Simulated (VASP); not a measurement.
Set up this calculation in VASP 6.6.1, as the native input.

```yaml
Task: single point
Functional: PBEsol
Potentials_or_basis: VASP PAW PBE potentials, release 64 (Sr_sv, Ca_sv)
Cutoff: 520 eV
k_mesh: 5 × 5 × 5
Occupations: gaussian, width 0.02 eV
Spin: no spin polarisation
Dipole_correction: no
Further_INCAR_settings: ALGO = Normal; EDIFF = 1e-06; NBANDS = 28
```

The structure of SrCa3 lies in POSCAR:

```
SrCa3
1.0
    5.5628929318      0.0000000000      0.0000000000
    0.0000000000      5.5628929318      0.0000000000
    0.0000000000      0.0000000000      5.5628929318
Sr Ca
1 3
Direct
    0.0000000000      0.0000000000      0.0000000000
    0.0000000000      0.5000000000      0.5000000000
    0.5000000000      0.0000000000      0.5000000000
    0.5000000000      0.5000000000      0.0000000000
```

The input as run:

INCAR

```
SYSTEM = SrCa3
PREC     = Accurate       ! precision mode
ENCUT    = 520            ! plane-wave cutoff, eV
EDIFF    = 1E-6           ! SCF threshold, eV
ISMEAR   = 0              ! smearing method
SIGMA    = 0.02           ! smearing width, eV
LREAL    = .FALSE.        ! projectors in reciprocal space
LASPH    = .TRUE.         ! aspherical terms in the spheres
NELM     = 100            ! most SCF steps
ALGO     = Normal         ! electronic algorithm
ISIF     = 2              ! what is computed and relaxed
LWAVE    = .FALSE.        ! write WAVECAR
LCHARG   = .FALSE.        ! write CHGCAR
GGA      = PS             ! functional
NBANDS   = 28             ! bands
```

KPOINTS

```
regular mesh
0
G
  5 5 5
  0 0 0
```

Potentials or basis: VASP PAW PBE potentials, release 64 (Sr_sv, Ca_sv).

Command:

```sh
$ cat potpaw_PBE.64/Sr_sv/POTCAR potpaw_PBE.64/Ca_sv/POTCAR > POTCAR
$ mpirun -np 1 vasp_std > vasp.out
```

Results of the run:

```
Pressure               : 0.0 GPa
Band gap on the k mesh : zero (bands 20 and 21 overlap by 0.17 eV)
```

Caveat: the PAW data sets were made with another functional, which shifts forces and pressure a little.

Wall time 34 s on 1 thread of Intel(R) Xeon(R) Platinum 8375C CPU @ 2.90GHz (Ice Lake), on a shared host, peak memory 0.27 GiB.
